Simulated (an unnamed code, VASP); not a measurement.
# NiTe2: VASP beside the unnamed code, part 2 of 2

Aim: how closely do two programs agree when they are given the same cell, functional and k mesh? The cell is taken from a series of VASP runs on this material, whose earlier steps may have relaxed, scaled or displaced it; both programs get it as it stands.

VASP 6.6.1 and the unnamed code.

So far: The starting structure; VASP: relaxation of cell and atoms, LDA, DFT+U.

## Step 3: unnamed code: relaxation of cell and atoms, LDA, DFT+U

Level of this step: the unnamed code beside VASP: Kohn-Sham DFT, plane waves, LDA, DFT+U (unnamed code).

The unnamed code runs on its default PAW (the set named soft_2) files.

The same cell, functional (in two slightly different forms), mesh and smearing now go to the unnamed code, which takes its cutoff from its data sets.

File input.yaml:

```yaml
crystal:
  lattice:
    - [3.7444309669, 0.0, 0.0]
    - [-1.8722154835, 3.24277234, 0.0]
    - [0.0, 0.0, 5.0987802191]
  atoms:
    - { symbol: Te, position: [0.6666666667, 0.3333333333, 0.7496337393] }
    - { symbol: Te, position: [0.3333333333, 0.6666666667, 0.2503662607] }
    - { symbol: Ni, position: [0.0, 0.0, 0.0], spin: 1.0 }
hamiltonian:
  xc: lda
  pseudopotentials: { kind: paw }
  hubbard: { sites: [{ species: Ni, l: d, u_eff: 6.2 }] }
magnetization:
  spin_polarized: true
kpoints:
  mp_grid: { grid: [10, 10, 6] }
scf:
  occupations: { method: gaussian, width: 0.05 }
relax:
  f_tol: 0.01
  max_steps: 60
  cell: { stress_tol: 0.05 }
output:
  forces: true
  stress: true
```

Command:

```console
$ dft run input.yaml --threads 4 --pin off --max-ram 9216MiB --backend cpu --events-out ev --progress --plain --runs-dir out
```

Numbers of over 12 decimals in the logs are rounded to 6 here.

Output:

```text
Te: projections on atomic orbitals take those of the free atom [Kr] 4d10 5s2 5p4, of charge +0.00 (hamiltonian.pseudopotentials.projection_atoms); the dataset's partial waves leave at most 7.8e-6 of an orbital's norm unspanned inside its sphere
Ni: projections on atomic orbitals take those of the free atom [Ne] 3s2 3p6 3d8 4s2, of charge +0.00 (hamiltonian.pseudopotentials.projection_atoms); the dataset's partial waves leave at most 1.6e-6 of an orbital's norm unspanned inside its sphere
Engine: dft, aarch64-unknown-linux-gnu
Pseudopotentials: kind: paw
Pseudopotential: Te, paw, valence charge 16, recommended cutoff 420 eV (normal), Te.paw
Pseudopotential: Ni, paw, valence charge 18, recommended cutoff 420 eV (normal), Ni.paw
Functional definition: SPW92
  exchange = slater_x
  correlation = pw_c
Crystal: 3 atoms, lattice volume = 61.911 Å³
Basis set: ecut = 420 eV, 1229 PW (Γ)
Bands: 31, of which v1, the nominal top of the filled ones, is band 25 counted from 1 (24 counted from 0)
Symmetry: 12 space group operations
Space group: P-3m1 (ITA 164), of the structure as read, at distance tolerance 4.0e-5 Å
Magnetic group: BNS 164.85 (UNI 1315), of the structure as read, at distance tolerance 4.0e-5 Å
k-points: 72 of 600
Non-local potential: Te, projectors of the file, l = 0: 2, l = 1: 2, l = 2: 2, l = 3: 2
Non-local potential: Ni, projectors of the file, l = 0: 3, l = 1: 2, l = 2: 3, l = 3: 1
PAW form: soft (Blöchl's): semilocal exchange-correlation on the pseudo side does not see the compensation charge
PAW frozen core: Te, regenerated for the run's functional, and the local potential with it (the file was generated under x = pbe(κ = 0.804, μ = 0.219515), c = pbe(β = 0.066725))
PAW frozen core: Ni, regenerated for the run's functional, and the local potential with it (the file was generated under x = pbe(κ = 0.804, μ = 0.219515), c = pbe(β = 0.066725))
PAW one-centre angular grid: Te, 590 points (default); XC on 64 Gauss nodes
PAW one-centre angular grid: Ni, 590 points (default); XC on 64 Gauss nodes
Initial density: superposition of atomic densities (chi_scale 0.1, normalization cell)
Starting moments: Σ|m| = 1 μB on 1 of 3 sites
Initial wavefunctions: pseudopotential atomic-orbital guess
Functional: x = slater, c = lda
SCF iter   1: F=—  HF=-19428.235082 eV  |F-HF|=—  |Δ(HF+E_count)|=         —  Δρ=1.32e-1 (↑3.58e-2 ↓1.32e-1)  dr2=1.85e1  dr2_m=1.38e0  M=0.159 μB ∫|m|=0.204 μB  β_m=0.30  ethr=3.10e-3  ⟨swp⟩=6.6  Hψ=18286  notcnv=0
preconditioner: auto → Kerker (q_TF=auto, 2.633 Å⁻¹)  [metal: Δε(μ)=0.004 eV  Ē_g=11.006 eV  σ=0.050 eV  W_gap=0.04  n_scr=22 (ndim 8)  ℏωp=22.1 eV  f_vac=0.000  D(μ)=2.14/eV (n_scr^D=22)]
spin=Collinear: Kerker preconditioning applied to the charge; magnetization (m = ρ↑ − ρ↓) channel mixes plain (no charge-response kernel on spin).
SCF iter   2: F=—  HF=-19426.474315 eV  |F-HF|=—  |Δ(HF+E_count)|=    1.76e0  Δρ=3.50e-2 (↑3.24e-2 ↓3.50e-2)  dr2=2.27e0  dr2_m=4.24e-1  M=0.226 μB ∫|m|=0.318 μB  β_m=0.30  ethr=3.10e-3  ⟨swp⟩=3.6  Hψ=10573  notcnv=0  defer=236
SCF iter   3: F=—  HF=-19426.200848 eV  |F-HF|=—  |Δ(HF+E_count)|=   2.73e-1  Δρ=3.40e-2 (↑1.90e-2 ↓3.40e-2)  dr2=1.78e0  dr2_m=2.86e-1  M=0.170 μB ∫|m|=0.262 μB  β_m=0.30  ethr=3.10e-3  ⟨swp⟩=2.1  Hψ=6249  notcnv=0  defer=224
SCF iter   4: F=—  HF=-19425.966360 eV  |F-HF|=—  |Δ(HF+E_count)|=   2.34e-1  Δρ=4.12e-2 (↑4.12e-2 ↓2.71e-2)  dr2=2.25e0  dr2_m=3.73e-2  M=0.283 μB ∫|m|=0.404 μB  β_m=0.30  ethr=3.10e-3  ⟨swp⟩=3.2  Hψ=6955  notcnv=0  defer=224
SCF iter   5: F=—  HF=-19425.883761 eV  |F-HF|=—  |Δ(HF+E_count)|=   8.26e-2  Δρ=1.53e-2 (↑9.07e-3 ↓1.53e-2)  dr2=6.89e-2  dr2_m=8.11e-2  M=0.201 μB ∫|m|=0.292 μB  β_m=0.30  ethr=3.10e-3  ⟨swp⟩=2.0  Hψ=6351  notcnv=0  defer=230
SCF iter   6: F=—  HF=-19425.978591 eV  |F-HF|=—  |Δ(HF+E_count)|=   9.48e-2  Δρ=2.46e-2 (↑2.46e-2 ↓1.41e-2)  dr2=8.43e-1  dr2_m=1.85e-2  M=0.235 μB ∫|m|=0.344 μB  β_m=0.30  ethr=1.38e-4  ⟨swp⟩=3.0  Hψ=9271  notcnv=0  defer=230
SCF iter   7: F=—  HF=-19425.894668 eV  |F-HF|=—  |Δ(HF+E_count)|=   8.39e-2  Δρ=1.55e-2 (↑2.30e-3 ↓1.55e-2)  dr2=9.22e-2  dr2_m=3.88e-2  M=0.181 μB ∫|m|=0.267 μB  β_m=0.30  ethr=1.38e-4  ⟨swp⟩=3.0  Hψ=8082  notcnv=0  defer=232
SCF iter   8: F=—  HF=-19425.911005 eV  |F-HF|=—  |Δ(HF+E_count)|=   1.63e-2  Δρ=1.18e-2 (↑2.36e-3 ↓1.18e-2)  dr2=4.34e-2  dr2_m=2.67e-2  M=0.167 μB ∫|m|=0.249 μB  β_m=0.30  ethr=1.38e-4  ⟨swp⟩=2.0  Hψ=5029  notcnv=0  defer=232
Mixer restart at iter 8: flushing history
spin-set hold released at iteration 8 (site moments contracting): the magnetisation degrees of freedom join the quasi-Newton model from the next iteration; the mixer history was flushed
SCF iter   9: F=—  HF=-19425.919451 eV  |F-HF|=—  |Δ(HF+E_count)|=   8.45e-3  Δρ=6.93e-3 (↑4.29e-3 ↓6.93e-3)  dr2=4.29e-3  dr2_m=1.77e-2  M=0.157 μB ∫|m|=0.236 μB  β_m=0.55  ethr=8.68e-5  ⟨swp⟩=2.0  Hψ=5245  notcnv=0  defer=232
SCF iter  10: F=—  HF=-19425.938325 eV  |F-HF|=—  |Δ(HF+E_count)|=   1.89e-2  Δρ=1.21e-2 (↑2.99e-3 ↓1.21e-2)  dr2=9.90e-2  dr2_m=1.23e-2  M=0.097 μB ∫|m|=0.174 μB  β_m=0.55  ethr=8.59e-6  ⟨swp⟩=2.1  Hψ=8482  notcnv=0  defer=232
[...]
SCF iter   9: F=—  HF=-19425.941393 eV  |F-HF|=—  |Δ(HF+E_count)|=   7.73e-3  Δρ=4.63e-3 (↑2.50e-3 ↓4.63e-3)  dr2=3.28e-3  dr2_m=7.26e-3  M=0.190 μB ∫|m|=0.275 μB  β_m=0.46  ethr=1.11e-4  ⟨swp⟩=2.0  Hψ=5295  notcnv=0  defer=228
SCF iter  10: F=—  HF=-19425.952845 eV  |F-HF|=—  |Δ(HF+E_count)|=   1.15e-2  Δρ=9.52e-3 (↑1.85e-3 ↓9.52e-3)  dr2=5.96e-2  dr2_m=8.89e-3  M=0.148 μB ∫|m|=0.227 μB  β_m=0.39  ethr=6.55e-6  ⟨swp⟩=2.1  Hψ=8430  notcnv=0  defer=228
SCF iter  11: F=—  HF=-19425.950504 eV  |F-HF|=—  |Δ(HF+E_count)|=   2.34e-3  Δρ=3.99e-3 (↑3.99e-3 ↓9.54e-4)  dr2=3.32e-3  dr2_m=3.37e-3  M=0.123 μB ∫|m|=0.190 μB  β_m=0.67  ethr=6.55e-6  ⟨swp⟩=2.1  Hψ=8559  notcnv=0  defer=228
SCF iter  12: F=—  HF=-19425.955389 eV  |F-HF|=—  |Δ(HF+E_count)|=   4.88e-3  Δρ=2.52e-3 (↑2.52e-3 ↓7.07e-4)  dr2=1.68e-3  dr2_m=1.46e-3  M=0.063 μB ∫|m|=0.114 μB  β_m=0.60  ethr=6.55e-6  ⟨swp⟩=2.0  Hψ=6391  notcnv=0  defer=228
SCF iter  13: F=—  HF=-19425.957751 eV  |F-HF|=—  |Δ(HF+E_count)|=   2.36e-3  Δρ=9.93e-4 (↑2.11e-4 ↓9.93e-4)  dr2=5.27e-4  dr2_m=1.03e-4  M=0.011 μB ∫|m|=0.030 μB  β_m=0.93  ethr=3.36e-6  ⟨swp⟩=2.0  Hψ=6956  notcnv=0  defer=227
SCF iter  14: F=—  HF=-19425.957968 eV  |F-HF|=—  |Δ(HF+E_count)|=   2.16e-4  Δρ=4.92e-4 (↑1.10e-4 ↓4.92e-4)  dr2=1.47e-4  dr2_m=2.29e-5  M=0.006 μB ∫|m|=0.015 μB  β_m=0.97  ethr=1.05e-6  ⟨swp⟩=1.5  Hψ=4769  notcnv=0  defer=226
SCF iter  15: F=—  HF=-19425.957996 eV  |F-HF|=—  |Δ(HF+E_count)|=   2.87e-5  Δρ=9.97e-5 (↑9.97e-5 ↓3.50e-5)  dr2=4.81e-6  dr2_m=2.42e-6  M=0.002 μB ∫|m|=0.004 μB  β_m=0.98  ethr=2.94e-7  ⟨swp⟩=1.8  Hψ=4924  notcnv=0  defer=226
SCF iter  16: F=—  HF=-19425.958000 eV  |F-HF|=—  |Δ(HF+E_count)|=   3.98e-6  Δρ=6.66e-5 (↑3.05e-5 ↓6.66e-5)  dr2=5.44e-6  dr2_m=2.12e-7  M=-0.001 μB ∫|m|=0.001 μB  β_m=0.97  ethr=9.62e-9  ⟨swp⟩=2.2  Hψ=6670  notcnv=0  defer=226
iter 17 did not close the SCF: its close was put off for a magnetic moment that had not settled (scf_convergence_deferred on its scf_iter line)
SCF iter  17: F=-19425.958000 eV  HF=-19425.958000 eV  |F-HF|=3.72e-8  |Δ(HF+E_count)|=   3.12e-7  Δρ=7.30e-6 (↑5.93e-6 ↓7.30e-6)  dr2=6.76e-8  dr2_m=1.32e-8  M=0.000 μB ∫|m|=0.000 μB  β_m=0.89  ethr=2.00e-10  ⟨swp⟩=2.3  Hψ=13421  notcnv=0
iter 18 did not close the SCF: its close was put off for a magnetic moment that had not settled (scf_convergence_deferred on its scf_iter line)
SCF iter  18: F=-19425.958000 eV  HF=-19425.958000 eV  |F-HF|=2.79e-8  |Δ(HF+E_count)|=  7.97e-10  Δρ=5.26e-6 (↑3.61e-6 ↓5.26e-6)  dr2=3.80e-8  dr2_m=2.83e-9  M=0.000 μB ∫|m|=0.000 μB  β_m=0.95  ethr=1.35e-10  ⟨swp⟩=1.0  Hψ=12044  notcnv=0
iter 19 did not close the SCF: its close was put off for a magnetic moment that had not settled (scf_convergence_deferred on its scf_iter line)
SCF iter  19: F=-19425.958000 eV  HF=-19425.958000 eV  |F-HF|=3.27e-11  |Δ(HF+E_count)|=   3.11e-9  Δρ=1.92e-6 (↑1.18e-6 ↓1.92e-6)  dr2=1.10e-9  dr2_m=1.28e-9  M=-0.000 μB ∫|m|=0.000 μB  β_m=0.97  ethr=7.59e-11  ⟨swp⟩=1.0  Hψ=9961  notcnv=0
iter 20 did not close the SCF: its close was put off for a magnetic moment that had not settled (scf_convergence_deferred on its scf_iter line)
SCF iter  20: F=-19425.958000 eV  HF=-19425.958000 eV  |F-HF|=3.42e-10  |Δ(HF+E_count)|=   1.90e-9  Δρ=7.42e-7 (↑2.52e-7 ↓7.42e-7)  dr2=5.12e-10  dr2_m=5.07e-11  M=0.000 μB ∫|m|=0.000 μB  β_m=0.99  ethr=2.19e-12  ⟨swp⟩=1.3  Hψ=12214  notcnv=0
SCF iter  21: F=-19425.958000 eV  HF=-19425.958000 eV  |F-HF|=2.18e-11  |Δ(HF+E_count)|=  7.28e-12  Δρ=2.03e-7 (↑5.42e-8 ↓2.03e-7)  dr2=2.92e-11  dr2_m=6.27e-12  M=0.000 μB ∫|m|=0.000 μB  ethr=1.02e-12  ⟨swp⟩=1.0  Hψ=9625  notcnv=0
SCF 1 converged in 21 iterations: F = -19425.958000 eV  dr2 = 2.92e-11
SCF converged after 8 iterations
Magnetization: -0.0000 μB (25.0000 up, 25.0000 down)
Absolute magnetization: 0.0000 μB (∫|ρ↑−ρ↓|, with the PAW one-centre terms)
Spin contamination: 0.0000 ħ² per cell (⟨S²⟩ above its minimum at these occupations)
Per-site moments (μB) at R_I (Å): [(1.2952460319209222e-9, 1.047521), (1.2952459018133249e-9, 1.047521), (-1.4424733988999297e-8, 1.047521)]
Free energy (F): -19425.958000 eV
Harris-Foulkes:  -19425.958000 eV  (|F-HF|=7.28e-12)
Internal energy: -19425.956681 eV  (E = F + TS)
E sigma→0 (E₀):  -19425.957340 eV
Entropy (-TS):   -0.001319 eV (-0.440 meV/atom)
Fermi energy:    13.237701 eV
--- Per-component energies (eV) ---
  E_band       = -767.245149
  E_kinetic    = 655.747726
  E_local      = -6755.153298  (includes V_loc(G=0)·N_el)
  E_nonlocal   = 39.809593
  E_hartree    = 3472.602630
  E_xc         = -334.459706
  E_vxc        = -322.082314  (∫ρ·V_xc dr)
  E_hubbard    = 2.442869  (on-site DFT+U / exact-exchange correction)
  E_vhub       = -23.218631  (the Hubbard potential's part of the band-sum identity)
  E_paw        = -10592.639838  (= ΣΔE_a)
  E_vpaw       = -1307.553583  (= ΣTr[D̂ρ^β])
  E_aug_tail   = 0.000006  (compensation charges beyond the density's cutoff)
  E_ewald      = -5916.098107
  E_core_change = 1.791443  (= ΣΔE_core)
  E_smearing   = -0.001319  (= −TS)
  E_closure    = 0.000000  (closes the sum)
  Σ components = -19425.958000   (vs F -19425.958000, Δ=0.00e0)
--- Forces (eV/Å), atoms counted from 1 ---
  atom   1  Te    -0.00000000    -0.00000000     0.00004005
  atom   2  Te    -0.00000000     0.00000000    -0.00004005
  atom   3  Ni     0.00000000     0.00000000     0.00000000
  max |Σ_I F_I| component: 1.73e-18 eV/Å
--- Stress (GPa, compression-positive) ---
       -0.003931       0.000000      -0.000000
        0.000000      -0.003931      -0.000000
       -0.000000       0.000000       0.002423
  P = ⅓ Tr σ = -0.0018 GPa (-0.018 kbar)
--- Relaxed structure (5 steps of the walk, 5 accepted, 1 SCFs on fresh bases) ---
  F+E_penalty+E_count = -19425.95799982 eV   max|allowed force component| = 4.005e-5 eV/Å   (the final SCF, on the basis selected at the relaxed cell)
  cell:  # Å, volume = 63.1748 Å³
    - [3.794435, 2.925305037959765e-11, 8.458690507537937e-19]
    - [-1.897217, 3.286077, 0]
    - [1.151817304704836e-18, 6.650020309286075e-19, 5.066629]
  atoms:
    - { symbol: Te, position: [0.666667, 0.333333, 0.746510] }
    - { symbol: Te, position: [0.333333, 0.666667, 0.253490] }
    - { symbol: Ni, position: [0, 0, 0] }
```

The job ended after 39 s (4 threads of Arm Neoverse V1, shared host; peak memory 0.63 GiB).

## Step 4: Side by side

Known differences besides the potentials themselves: U acts on the PAW sphere in VASP and on atomic orbitals in the unnamed code, so only states and trends compare; the two LDA forms differ slightly; both relaxations stop at a tolerance, which leaves soft axes loose, and VASP keeps its plane-wave basis; the data sets hold 50 valence electrons in the unnamed code (default PAW (the set named soft_2) files) and 22 in VASP; the cutoff is 420 eV in the unnamed code and 450 eV in VASP; VASP's log shows a relativistic correction to its local exchange, the unnamed code's none; the unnamed code adds a Pulay correction to the stress that steers its cell, VASP none. Total energies have different zeros and are not compared.

Compared:

| quantity | unnamed code | VASP | difference |
| --- | --- | --- | --- |
| volume (Å³) | 63.17 | 61.85 | +2.14 % |
| edge a after relaxation, in the typed setting (Å) | 3.794 | 3.744 | +1.35 % |
| edge c after relaxation, in the typed setting (Å) | 5.067 | 5.096 | -0.57 % |

The walks stopped with 0.00 GPa left in the unnamed code and -0.01 GPa in VASP; each walk ends within a tolerance, so the volume difference is uncertain by about these residues over the bulk modulus, most in soft cells.

## Step 5: Outcome

| Property | Result |
| --- | --- |
| difference in volume (relaxation of cell and atoms, LDA, DFT+U) | 2.1 % |

The difference in volume is 2.1 % (relaxation of cell and atoms, LDA, DFT+U). How closely two codes agree says nothing of how well the functional describes the real material.

[Lines on the potential files, build, host, timing and source positions are cut from VASP's logs without a mark.]

[Logs are printed without paths, hosts, clocks, repeated set-up lines and the standing remarks that a program may print on its own settings, such as how far it seeks lower states.]

[Hosts, paths, dates, database ids (printed as entryN), source tags and the programs' standing remarks are cut or masked in the printed files.]
